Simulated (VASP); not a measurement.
# Settings for CsPbBr₃: refit of a machine-learned force field

CsPbBr₃, Pm-3m (no. 221), 40 atoms in the cell. PBEsol, machine-learned force field (refit); PAW potentials Pb, Cs_sv, Br (PBE set). VASP 6.6.1.

Wanted: force error on test frames within 10 %.

Atoms in the training cell: 40; Target temperature (K): 300.

The series start from ML_SION1: 0.5; ML_W1: 0.1; ML_WTOTEN: 1; ML_MRB1: 12; ML_EPS_LOW: 1e-11; ML_IALGO_LINREG: 4. Each series keeps the choices made before it, and each single choice may use up half of a tolerance.

## ML_SION1

| ML_SION1 | Force error on test frames (meV/Å) | Time for an MD step (ms) |
|---|---|---|
| 0.5 | 44.81 | 21 |
| 0.2 | 49.01 | 18 |
| 0.3 | 46.19 | 19 |
| 0.7 | 43.88 | 19 |
| 1 | 42.37 | 17 |

Chosen: 1, the value with the lowest error.

## ML_W1

| ML_W1 | Force error on test frames (meV/Å) | Time for an MD step (ms) |
|---|---|---|
| 0.1 | 42.37 | 17 |
| 0 | 51.44 | 15 |
| 0.3 | 42.66 | 17 |
| 0.6 | 43.35 | 16 |
| 1 | 88.08 | 2.8 |

Chosen: 0.1.

## ML_WTOTEN

| ML_WTOTEN | Force error on test frames (meV/Å) | Time for an MD step (ms) |
|---|---|---|
| 1 | 42.37 | 17 |
| 0.1 | 42.33 | 18 |
| 10 | 42.83 | 18 |
| 100 | 44.32 | 18 |

Chosen: 0.1.

## ML_MRB1

| ML_MRB1 | Force error on test frames (meV/Å) | Time for an MD step (ms) |
|---|---|---|
| 4 | 41.84 | 18 |
| 6 | 42.22 | 16 |
| 8 | 42.39 | 17 |
| 12 | 42.33 | 18 |
| 16 (reference) | 42.32 | 20 |

Chosen: 4, the loosest value from which every tighter one stays within half of the tolerance.

## ML_EPS_LOW

| ML_EPS_LOW | Force error on test frames (meV/Å) | Time for an MD step (ms) |
|---|---|---|
| 1e-5 | 75.29 | 9.0 |
| 1e-7 | 44.56 | 9.8 |
| 1e-9 | 42.6 | 12 |
| 1e-11 | 41.84 | 18 |
| 1e-13 (reference) | 41.74 | 19 |

Chosen: 1e-9.

## ML_IALGO_LINREG

| ML_IALGO_LINREG | Force error on test frames (meV/Å) | Time for an MD step (ms) |
|---|---|---|
| 4 | 42.6 | 12 |
| 3 | 42.68 | 14 |
| 2 | refused | – |

Chosen: 4; no other choice that stays within half of the tolerance saves 30 % of the time.

VASP's message at the runs that stop: ERROR: ML_LFAST only available for ML_IALGO_LINREG>2.

## All choices together

| Input | Force error on test frames (meV/Å) | Time for an MD step (ms) |
|---|---|---|
| Bayesian refit, no fast mode (naive) | 44.43 | 908 |
| chosen settings | 42.6 | 12 |
| reference settings throughout | 42.21 | 21 |

The tolerance is met.

## The input

INCAR.step1:
```
SYSTEM = CsPbBr3
ML_LMLFF = .True.
ML_MODE = refit
LWAVE = .False.
LCHARG = .False.
ML_SION1 = 1.0
ML_W1 = 0.1
ML_WTOTEN = 0.1
ML_MRB1 = 4
ML_EPS_LOW = 1E-9
ML_IALGO_LINREG = 4
```

INCAR.step2:
```
SYSTEM = CsPbBr3
ML_LMLFF = .True.
ML_MODE = run
LWAVE = .False.
LCHARG = .False.
IBRION = 11
ISIF = 2
NSW = 14
ISYM = 0
ML_IERR = 1
ML_OUTPUT_MODE = 1
```

INCAR.step3:
```
SYSTEM = CsPbBr3
ML_LMLFF = .True.
ML_MODE = run
LWAVE = .False.
LCHARG = .False.
IBRION = 0
NSW = 300
POTIM = 3
TEBEG = 300
TEEND = 300
ISYM = 0
MDALGO = 3
LANGEVIN_GAMMA = 10 10 10
ISIF = 2
RANDOM_SEED = 786107 0 0
ML_OUTBLOCK = 10
NBLOCK = 300
ML_IERR = 50
```

KPOINTS:
```
k-points
0
Gamma
  1 1 1
```

POSCAR.step1:
```
CsPbBr3
1.0
   11.7400000000      0.0000000000      0.0000000000
    0.0000000000     11.7400000000      0.0000000000
    0.0000000000      0.0000000000     11.7400000000
Pb Cs Br
8 8 24
Direct
    0.2500000000      0.2500000000      0.2500000000
    0.2500000000      0.2500000000      0.7500000000
    0.2500000000      0.7500000000      0.2500000000
    0.2500000000      0.7500000000      0.7500000000
    0.7500000000      0.2500000000      0.2500000000
    0.7500000000      0.2500000000      0.7500000000
    0.7500000000      0.7500000000      0.2500000000
    0.7500000000      0.7500000000      0.7500000000
    0.0000000000      0.0000000000      0.0000000000
    0.0000000000      0.0000000000      0.5000000000
    0.0000000000      0.5000000000      0.0000000000
    0.0000000000      0.5000000000      0.5000000000
    0.5000000000      0.0000000000      0.0000000000
    0.5000000000      0.0000000000      0.5000000000
    0.5000000000      0.5000000000      0.0000000000
    0.5000000000      0.5000000000      0.5000000000
    0.2500000000      0.2500000000      0.0000000000
    0.2500000000      0.2500000000      0.5000000000
    0.2500000000      0.7500000000      0.0000000000
    0.2500000000      0.7500000000      0.5000000000
    0.7500000000      0.2500000000      0.0000000000
    0.7500000000      0.2500000000      0.5000000000
    0.7500000000      0.7500000000      0.0000000000
    0.7500000000      0.7500000000      0.5000000000
    0.2500000000      0.0000000000      0.2500000000
    0.2500000000      0.0000000000      0.7500000000
    0.2500000000      0.5000000000      0.2500000000
    0.2500000000      0.5000000000      0.7500000000
    0.7500000000      0.0000000000      0.2500000000
    0.7500000000      0.0000000000      0.7500000000
    0.7500000000      0.5000000000      0.2500000000
    0.7500000000      0.5000000000      0.7500000000
    0.0000000000      0.2500000000      0.2500000000
    0.0000000000      0.2500000000      0.7500000000
    0.0000000000      0.7500000000      0.2500000000
    0.0000000000      0.7500000000      0.7500000000
    0.5000000000      0.2500000000      0.2500000000
    0.5000000000      0.2500000000      0.7500000000
    0.5000000000      0.7500000000      0.2500000000
    0.5000000000      0.7500000000      0.7500000000
```

POSCAR.step2:
```
CsPbBr3
1.0
   11.769096000000      0.000000000000      0.000000000000
    0.000000000000     11.769096000000      0.000000000000
    0.000000000000      0.000000000000     11.769096000000
Pb Cs Br
8 8 24
Direct
    0.261908520000      0.249908050000      0.260901810000
    0.254721440000      0.206933640000      0.746867000000
    0.246872220000      0.732517600000      0.239842310000
    0.271062460000      0.741053990000      0.730345710000
    0.760815240000      0.213875750000      0.215980940000
    0.754579420000      0.249880360000      0.716933100000
    0.761944210000      0.751424030000      0.194795170000
    0.790310500000      0.755658390000      0.707389780000
   -0.013512920000     -0.023140710000     -0.044149750000
   -0.008336350000     -0.000900340000      0.435160310000
    0.018938370000      0.457860960000     -0.005788600000
    0.045195280000      0.469702060000      0.566283890000
    0.457913730000      0.024852120000      0.048870000000
    0.434514500000     -0.030527900000      0.486741050000
    0.528054890000      0.519128890000     -0.065458270000
    0.577577770000      0.531113360000      0.443304780000
    0.208336510000      0.193576240000     -0.004620060000
    0.214308370000      0.196996470000      0.489003040000
    0.279373870000      0.686174360000      0.020080670000
    0.177378390000      0.782602390000      0.510731200000
    0.745682390000      0.190984880000     -0.022631800000
    0.795132820000      0.340954190000      0.466450930000
    0.700580960000      0.831461610000     -0.016661500000
    0.856183520000      0.714895200000      0.485557210000
    0.248702950000     -0.021371000000      0.258764090000
    0.311323690000     -0.039702510000      0.795038470000
    0.247686140000      0.470506180000      0.353233680000
    0.279835190000      0.459548020000      0.760477220000
    0.710226720000     -0.026829280000      0.324535400000
    0.777681160000      0.020043260000      0.670109960000
    0.704789530000      0.512630380000      0.158301860000
    0.786813040000      0.522428590000      0.774834960000
   -0.006303380000      0.218635950000      0.223591780000
    0.009485970000      0.249483800000      0.785736060000
   -0.004434210000      0.735667350000      0.121453900000
    0.045243640000      0.713829220000      0.792141780000
    0.493313590000      0.195465140000      0.321684490000
    0.519385560000      0.223737040000      0.798307810000
    0.488510210000      0.742892160000      0.254698450000
    0.555198670000      0.760234600000      0.638307800000
```

POSCAR.step3:
```
CsPbBr3
1.0
   23.538192933146      0.000000000000      0.000000000000
    0.000000000000     23.538192933146      0.000000000000
    0.000000000000      0.000000000000     35.307289399718
Pb Cs Br
96 96 288
Direct
    0.125000000000      0.125000000000      0.083330000000
    0.125000000000      0.125000000000      0.416670000000
    0.125000000000      0.125000000000      0.750000000000
    0.125000000000      0.625000000000      0.083330000000
    0.125000000000      0.625000000000      0.416670000000
    0.125000000000      0.625000000000      0.750000000000
    0.625000000000      0.125000000000      0.083330000000
    0.625000000000      0.125000000000      0.416670000000
    0.625000000000      0.125000000000      0.750000000000
    0.625000000000      0.625000000000      0.083330000000
    0.625000000000      0.625000000000      0.416670000000
    0.625000000000      0.625000000000      0.750000000000
    0.125000000000      0.125000000000      0.250000000000
    0.125000000000      0.125000000000      0.583330000000
    0.125000000000      0.125000000000      0.916670000000
    0.125000000000      0.625000000000      0.250000000000
    0.125000000000      0.625000000000      0.583330000000
    0.125000000000      0.625000000000      0.916670000000
    0.625000000000      0.125000000000      0.250000000000
    0.625000000000      0.125000000000      0.583330000000
    0.625000000000      0.125000000000      0.916670000000
    0.625000000000      0.625000000000      0.250000000000
    0.625000000000      0.625000000000      0.583330000000
    0.625000000000      0.625000000000      0.916670000000
    0.125000000000      0.375000000000      0.083330000000
    0.125000000000      0.375000000000      0.416670000000
    0.125000000000      0.375000000000      0.750000000000
    0.125000000000      0.875000000000      0.083330000000
    0.125000000000      0.875000000000      0.416670000000
    0.125000000000      0.875000000000      0.750000000000
    0.625000000000      0.375000000000      0.083330000000
    0.625000000000      0.375000000000      0.416670000000
    0.625000000000      0.375000000000      0.750000000000
    0.625000000000      0.875000000000      0.083330000000
    0.625000000000      0.875000000000      0.416670000000
    0.625000000000      0.875000000000      0.750000000000
    0.125000000000      0.375000000000      0.250000000000
    0.125000000000      0.375000000000      0.583330000000
    0.125000000000      0.375000000000      0.916670000000
    0.125000000000      0.875000000000      0.250000000000
    0.125000000000      0.875000000000      0.583330000000
    0.125000000000      0.875000000000      0.916670000000
    0.625000000000      0.375000000000      0.250000000000
    0.625000000000      0.375000000000      0.583330000000
    0.625000000000      0.375000000000      0.916670000000
    0.625000000000      0.875000000000      0.250000000000
    0.625000000000      0.875000000000      0.583330000000
    0.625000000000      0.875000000000      0.916670000000
    0.375000000000      0.125000000000      0.083330000000
    0.375000000000      0.125000000000      0.416670000000
    0.375000000000      0.125000000000      0.750000000000
    0.375000000000      0.625000000000      0.083330000000
    0.375000000000      0.625000000000      0.416670000000
    0.375000000000      0.625000000000      0.750000000000
    0.875000000000      0.125000000000      0.083330000000
    0.875000000000      0.125000000000      0.416670000000
    0.875000000000      0.125000000000      0.750000000000
    0.875000000000      0.625000000000      0.083330000000
    0.875000000000      0.625000000000      0.416670000000
    0.875000000000      0.625000000000      0.750000000000
    0.375000000000      0.125000000000      0.250000000000
[... 372 lines left out ...]
    0.250000000000      0.125000000000      0.416670000000
    0.250000000000      0.125000000000      0.750000000000
    0.250000000000      0.625000000000      0.083330000000
    0.250000000000      0.625000000000      0.416670000000
    0.250000000000      0.625000000000      0.750000000000
    0.750000000000      0.125000000000      0.083330000000
    0.750000000000      0.125000000000      0.416670000000
    0.750000000000      0.125000000000      0.750000000000
    0.750000000000      0.625000000000      0.083330000000
    0.750000000000      0.625000000000      0.416670000000
    0.750000000000      0.625000000000      0.750000000000
    0.250000000000      0.125000000000      0.250000000000
    0.250000000000      0.125000000000      0.583330000000
    0.250000000000      0.125000000000      0.916670000000
    0.250000000000      0.625000000000      0.250000000000
    0.250000000000      0.625000000000      0.583330000000
    0.250000000000      0.625000000000      0.916670000000
    0.750000000000      0.125000000000      0.250000000000
    0.750000000000      0.125000000000      0.583330000000
    0.750000000000      0.125000000000      0.916670000000
    0.750000000000      0.625000000000      0.250000000000
    0.750000000000      0.625000000000      0.583330000000
    0.750000000000      0.625000000000      0.916670000000
    0.250000000000      0.375000000000      0.083330000000
    0.250000000000      0.375000000000      0.416670000000
    0.250000000000      0.375000000000      0.750000000000
    0.250000000000      0.875000000000      0.083330000000
    0.250000000000      0.875000000000      0.416670000000
    0.250000000000      0.875000000000      0.750000000000
    0.750000000000      0.375000000000      0.083330000000
    0.750000000000      0.375000000000      0.416670000000
    0.750000000000      0.375000000000      0.750000000000
    0.750000000000      0.875000000000      0.083330000000
    0.750000000000      0.875000000000      0.416670000000
    0.750000000000      0.875000000000      0.750000000000
    0.250000000000      0.375000000000      0.250000000000
    0.250000000000      0.375000000000      0.583330000000
    0.250000000000      0.375000000000      0.916670000000
    0.250000000000      0.875000000000      0.250000000000
    0.250000000000      0.875000000000      0.583330000000
    0.250000000000      0.875000000000      0.916670000000
    0.750000000000      0.375000000000      0.250000000000
    0.750000000000      0.375000000000      0.583330000000
    0.750000000000      0.375000000000      0.916670000000
    0.750000000000      0.875000000000      0.250000000000
    0.750000000000      0.875000000000      0.583330000000
    0.750000000000      0.875000000000      0.916670000000
```

1 further input file isn't shown.

Commands (each step's output is kept before the next begins):
```
cat potpaw_PBE.64/Pb/POTCAR potpaw_PBE.64/Cs_sv/POTCAR potpaw_PBE.64/Br/POTCAR > POTCAR
cp ../ML_AB.train ML_AB
cp INCAR.step1 INCAR
cp POSCAR.step1 POSCAR
mpirun -np 4 vasp_gam > vasp.out
cp ML_FFN ML_FF
# POSCAR.test: 13 further structures after the one in POSCAR, taken evenly from XDATCAR of a force-field run
cp INCAR.step2 INCAR
cp POSCAR.step2 POSCAR
mpirun -np 4 vasp_gam < POSCAR.test > vasp.out
cp INCAR.step3 INCAR
cp POSCAR.step3 POSCAR
mpirun -np 4 vasp_gam > vasp.out
```

Limits: The settings are judged on half of the 14 test frames, all at one temperature; the other half is kept to check the outcome.

The chosen input took VASP 6.6.1 45 s on 4 cores (Intel Xeon 6975P-C (Granite Rapids)), a shared host.

## An input that fails: weight of the radial descriptor out of range

It runs to its end, but against the unchanged starting input it is off by 120 % in the force error on test frames.

Changes against the starting input:
```
(step 1)
- ML_W1 = 0.1
+ ML_W1 = 1.5
```
